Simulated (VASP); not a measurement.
# Ca3SbP (Pm-3m) in VASP: single point with PBEsol

Aim: the single point of Ca3SbP with PBEsol.

Program: VASP 6.6.1. These are calculated values, not measurements. Logs are shortened: lines on timing, memory, paths and dates and some standing lists are left out, and cuts for length are marked.

## (1) The cell of the first run

It takes space group Pm-3m (No. 221, cubic). The conventional cell has a = 5.382 Å, b = 5.382 Å, c = 5.382 Å, α = 90.00°, β = 90.00°, γ = 90.00°. Ca (site symmetry 4/mmm) has 2 P at 2.69 Å within 3.5 Å. Within 5.0 Å of Sb (site symmetry m-3m) lie 12 Ca at 3.81 Å and 8 P at 4.66 Å. Within 3.5 Å of P (site symmetry m-3m) lie 6 Ca at 2.69 Å.

## (2) Single point, PBEsol

INCAR

```
SYSTEM = Ca3SbP
PREC = Accurate
ENCUT = 500
EDIFF = 1E-6
ISMEAR = 0
SIGMA = 0.01
LREAL = .False.
LASPH = .True.
NELM = 120
ALGO = Normal
ISIF = 2
LWAVE = .False.
LCHARG = .False.
GGA = PS
NBANDS = 28
GGA_COMPAT = .False.
```

KPOINTS

```
Automatic mesh
0
Gamma
  3 3 3
  0 0 0
```

POSCAR

```
Ca3SbP
1.0
    5.3824437700      0.0000000000      0.0000000000
    0.0000000000      5.3824437700      0.0000000000
    0.0000000000      0.0000000000      5.3824437700
Ca Sb P
3 1 1
Direct
    0.0000000000      0.5000000000      0.5000000000
    0.5000000000      0.0000000000      0.5000000000
    0.5000000000      0.5000000000      0.0000000000
    0.0000000000      0.0000000000      0.0000000000
    0.5000000000      0.5000000000      0.5000000000
```

Potentials or basis: VASP PAW PBE potentials, release 64 (Ca_sv, Sb, P).

The run is started by

```console
$ cat potpaw_PBE.64/Ca_sv/POTCAR potpaw_PBE.64/Sb/POTCAR potpaw_PBE.64/P/POTCAR > POTCAR
$ mpirun -np 1 vasp_std > vasp.out
```

OUTCAR:

```text
SYSTEM = Ca3SbP
   PREC = Accurate
   ENCUT = 500
   EDIFF = 1E-6
   ISMEAR = 0
   LREAL = .False.
   LASPH = .True.
   NELM = 120
   ISIF = 2
   GGA = PS

 ion  position               nearest neighbor table
   1  0.000  0.500  0.500-   5 2.69   5 2.69
   2  0.500  0.000  0.500-   5 2.69   5 2.69
   3  0.500  0.500  0.000-   5 2.69   5 2.69
   4  0.000  0.000  0.000-
   5  0.500  0.500  0.500-   1 2.69   2 2.69   3 2.69   3 2.69   2 2.69   1 2.69

  LATTYP: Found a simple cubic cell.
 ALAT       =     5.3824437700

  Lattice vectors:

 A1 = (   5.3824437700,   0.0000000000,   0.0000000000)
 A2 = (   0.0000000000,   5.3824437700,   0.0000000000)
 A3 = (   0.0000000000,   0.0000000000,   5.3824437700)

Analysis of symmetry for initial positions (statically):
=====================================================================
 Subroutine PRICEL returns:
 Original cell was already a primitive cell.

 Routine SETGRP: Setting up the symmetry group for a
 simple cubic supercell.

 Subroutine GETGRP returns: Found 48 space group operations
 (whereof 48 operations were pure point group operations)
 out of a pool of 48 trial point group operations.

The static configuration has the point symmetry O_h .

Analysis of symmetry for dynamics (positions and initial velocities):
=====================================================================
 Subroutine PRICEL returns:
 Original cell was already a primitive cell.

 Routine SETGRP: Setting up the symmetry group for a
 simple cubic supercell.

 Subroutine GETGRP returns: Found 48 space group operations
 (whereof 48 operations were pure point group operations)
 out of a pool of 48 trial point group operations.

The dynamic configuration has the point symmetry O_h .

 Subroutine INISYM returns: Found 48 space group operations
 (whereof 48 operations are pure point group operations),
 and found     1 'primitive' translations

----------------------------------------------------------------------------------------

                                     Primitive cell

  volume of cell :     155.9332

  direct lattice vectors                    reciprocal lattice vectors
     5.382443770  0.000000000  0.000000000     0.185789214  0.000000000  0.000000000
     0.000000000  5.382443770  0.000000000     0.000000000  0.185789214  0.000000000
     0.000000000  0.000000000  5.382443770     0.000000000  0.000000000  0.185789214

  length of vectors
     5.382443770  5.382443770  5.382443770     0.185789214  0.185789214  0.185789214

  position of ions in fractional coordinates (direct lattice)
     0.000000000  0.500000000  0.500000000
     0.500000000  0.000000000  0.500000000
     0.500000000  0.500000000  0.000000000
     0.000000000  0.000000000  0.000000000
     0.500000000  0.500000000  0.500000000

  ion indices of the primitive-cell ions
   primitive index   ion index
                 1           1
                 2           2
                 3           3
                 4           4
                 5           5

----------------------------------------------------------------------------------------

 KPOINTS: Automatic mesh

Automatic generation of k-mesh.
 Grid dimensions read from file:
 generate k-points for:    3    3    3

 Generating k-lattice:

  Cartesian coordinates                     Fractional coordinates (reciprocal lattice)
     0.061929738  0.000000000  0.000000000     0.333333333  0.000000000  0.000000000
     0.000000000  0.061929738  0.000000000     0.000000000  0.333333333  0.000000000
     0.000000000  0.000000000  0.061929738     0.000000000  0.000000000  0.333333333

  Length of vectors
     0.061929738  0.061929738  0.061929738

  Shift w.r.t. Gamma in fractional coordinates (k-lattice)
     0.000000000  0.000000000  0.000000000

 Subroutine IBZKPT returns following result:
 ===========================================

 Found      4 irreducible k-points:

 Following reciprocal coordinates:
            Coordinates               Weight
  0.000000  0.000000  0.000000      1.000000
  0.333333  0.000000  0.000000      6.000000
  0.333333  0.333333  0.000000     12.000000
  0.333333  0.333333  0.333333      8.000000
   k-points           NKPTS =      4   k-points in BZ     NKDIM =      4   number of bands    NBANDS=     28
   number of dos      NEDOS =    301   number of ions     NIONS =      5
   total plane-waves  NPLWV =  64000
   dimension x,y,z NGX =    40 NGY =   40 NGZ =   40
   dimension x,y,z NGXF=    80 NGYF=   80 NGZF=   80
   ions per type =               3   1   1
   NGX,Y,Z   is equivalent  to a cutoff of  12.35, 12.35, 12.35 a.u.
   NGXF,Y,Z  is equivalent  to a cutoff of  24.71, 24.71, 24.71 a.u.
 SYSTEM =  Ca3SbP
   PREC   = accura    normal or accurate (medium, high low for compatibility)
   ISTART =      0    job   : 0-new  1-cont  2-samecut
   ICHARG =      2    charge: 1-file 2-atom 10-const
   ISPIN  =      1    spin polarized calculation?
   LNONCOLLINEAR =      F non collinear calculations
   LSORBIT =      F    spin-orbit coupling
   LASPH  =      T    aspherical Exc in radial PAW
   ENCUT  =  500.0 eV  36.75 Ry    6.06 a.u.   9.81  9.81  9.81*2*pi/ulx,y,z
   NELM   =    120;   NELMIN=  2; NELMDL= -5     # of ELM steps
   EDIFF  = 0.1E-05   stopping-criterion for ELM
   LREAL  =      F    real-space projection
   EDIFFG = 0.1E-04   stopping-criterion for IOM
   NSW    =      0    number of steps for IOM
   IBRION =     -1    ionic relax: 0-MD 1-quasi-New 2-CG
   NFREE  =      0    steps in history (QN), initial steepest desc. (CG)
   ISIF   =      2    stress and relaxation
   ISYM   =      2    0-nonsym 1-usesym 2-fastsym
   POTIM  = 0.5000    time-step for ionic-motion
   TEBEG  =    0.0;   TEEND  =   0.0 temperature during run
   PSTRESS=    0.0 pullay stress
   NELECT =      40.0000    total number of electrons
   NUPDOWN=      -1.0000    fix difference up-down
   EMIN   =  10.00;   EMAX   =-10.00  energy-range for DOS
   EFERMI =   0.00;   METHOD = LEGACY
   ISMEAR =     0;   SIGMA  =   0.01  broadening in eV -4-tet -1-fermi 0-gaus
   EFERMI_NEDOS =   21; number of points for ismear=-14 and -15
   IALGO  =     38    algorithm
   IMIX   =      4    mixing-type and parameters
     AMIX     =   0.40;   BMIX     =  1.00
     AMIX_MAG =   1.60;   BMIX_MAG =  1.00
  volume/ion in A,a.u.               =      31.19       210.46
  Fermi-wavevector in a.u.,A,eV,Ry     =   1.040196  1.965686 14.721619  1.082008
  Thomas-Fermi vector in A             =   2.174761
   LORBIT       =      0    0 simple, 1 ext, 2 COOP (PROOUT), +10 PAW based schemes
   GGA     = PS    functional components
   LHFCALC =     F    Hartree Fock is set to
   AEXX    =    0.0000 exact exchange contribution
   IVDW    =     0    specifies the selected vdW correction
   LEPSILON=     F    determine dielectric tensor
   LRPA    =     F    only Hartree local field effects (RPA)
 non-spin polarized calculation
 Gauss-broadening in eV      SIGMA  =   0.01
  energy-cutoff  :      500.00
  volume of cell :      155.93
 maximum number of plane-waves:      3972
 NGX is ok and might be reduce to    40
   NGX = 19   NGY = 19   NGZ = 19

 number of electron      39.9999994 magnetization

 Free energy of the ion-electron system (eV)
  ---------------------------------------------------
  ext. energy  EPLUGINS =         0.00000000
  ---------------------------------------------------
  free energy    TOTEN  =       -21.59240805 eV

  energy without entropy =      -21.59240805  energy(sigma->0) =      -21.59240805

 E-fermi :   3.4484     XC(G=0):  -8.6849

 val. band max:        3.3342713528   @ k =   0.0000   0.0000   0.0000
 cond. band min:       3.9119413161   @ k =   0.0000   0.0000   0.0000
 fundamental gap:      0.5776699633
 Fermi energy:         3.4484164190

 k-point     1 :       0.0000    0.0000    0.0000
  band No.  band energies     occupation
      1     -37.6642      2.00000
      2     -37.6414      2.00000
      3     -37.6414      2.00000
      4     -18.8436      2.00000
      5     -18.8436      2.00000
      6     -18.8436      2.00000
[... 20 lines left out ...]
     27       6.8290      0.00000
     28       6.8292      0.00000

 k-point     2 :       0.3333    0.0000    0.0000
  band No.  band energies     occupation
      1     -37.6594      2.00000
      2     -37.6461      2.00000
      3     -37.6413      2.00000
      4     -18.8256      2.00000
      5     -18.8256      2.00000
      6     -18.8186      2.00000
[... 20 lines left out ...]
     27       6.4018      0.00000
     28       6.8487      0.00000

 k-point     3 :       0.3333    0.3333    0.0000
  band No.  band energies     occupation
      1     -37.6553      2.00000
      2     -37.6469      2.00000
      3     -37.6444      2.00000
      4     -18.8420      2.00000
      5     -18.8115      2.00000
      6     -18.8076      2.00000
[... 20 lines left out ...]
     27       6.7215      0.00000
     28       6.8742      0.00000

 k-point     4 :       0.3333    0.3333    0.3333
  band No.  band energies     occupation
      1     -37.6526      2.00000
      2     -37.6469      2.00000
      3     -37.6469      2.00000
      4     -18.8705      2.00000
      5     -18.8325      2.00000
      6     -18.8325      2.00000
[... 20 lines left out ...]
     27       6.5463      0.00000
     28       6.8983      0.00000

------------------------ aborting loop because EDIFF is reached ----------------------------------------

  FORCE on cell =-STRESS in cart. coord.  units (eV):
  Direction    XX          YY          ZZ          XY          YZ          ZX
  --------------------------------------------------------------------------------------
  -------------------------------------------------------------------------------------
  Total       -1.1716817     -1.1716817     -1.1716817     -0.0000000     -0.0000000      0.0000000
  in kB      -12.0387591    -12.0387591    -12.0387591     -0.0000000     -0.0000000      0.0000000
  external PRESSURE =     -12.0387591 kB  Pullay stress =       0.0000000 kB

 VOLUME and BASIS-vectors are now :
 -----------------------------------------------------------------------------
  energy-cutoff  :      500.00
  volume of cell :      155.93
      direct lattice vectors                 reciprocal lattice vectors
     5.382443770  0.000000000  0.000000000     0.185789214  0.000000000  0.000000000
     0.000000000  5.382443770  0.000000000     0.000000000  0.185789214  0.000000000
     0.000000000  0.000000000  5.382443770     0.000000000  0.000000000  0.185789214

 POSITION                                       TOTAL-FORCE (eV/Angst)
 -----------------------------------------------------------------------------------
      0.00000      2.69122      2.69122         0.000000      0.000000      0.000000
      2.69122      0.00000      2.69122         0.000000      0.000000      0.000000
      2.69122      2.69122      0.00000         0.000000      0.000000      0.000000
      0.00000      0.00000      0.00000         0.000000      0.000000      0.000000
      2.69122      2.69122      2.69122         0.000000      0.000000      0.000000
 -----------------------------------------------------------------------------------
    total drift:                                0.000000     -0.000000     -0.000000

  FREE ENERGIE OF THE ION-ELECTRON SYSTEM (eV)
  ---------------------------------------------------
  free  energy   TOTEN  =       -21.5924080522 eV

  energy  without entropy=      -21.5924080522  energy(sigma->0) =      -21.59240805
```

Run time: 18 s. Hardware: 1 thread of AMD EPYC 7R43 (Zen 3), shared host; peak memory 0.21 GiB.

What came out:

```yaml
Free_energy: -21.5924 eV
Pressure: -1.2 GPa
Band_gap_on_the_k_mesh: 0.58 eV
```

Caveat: the PAW data sets were made with another functional, which shifts forces and pressure a little; spin-orbit coupling is left out, which moves the levels of the heavy elements.
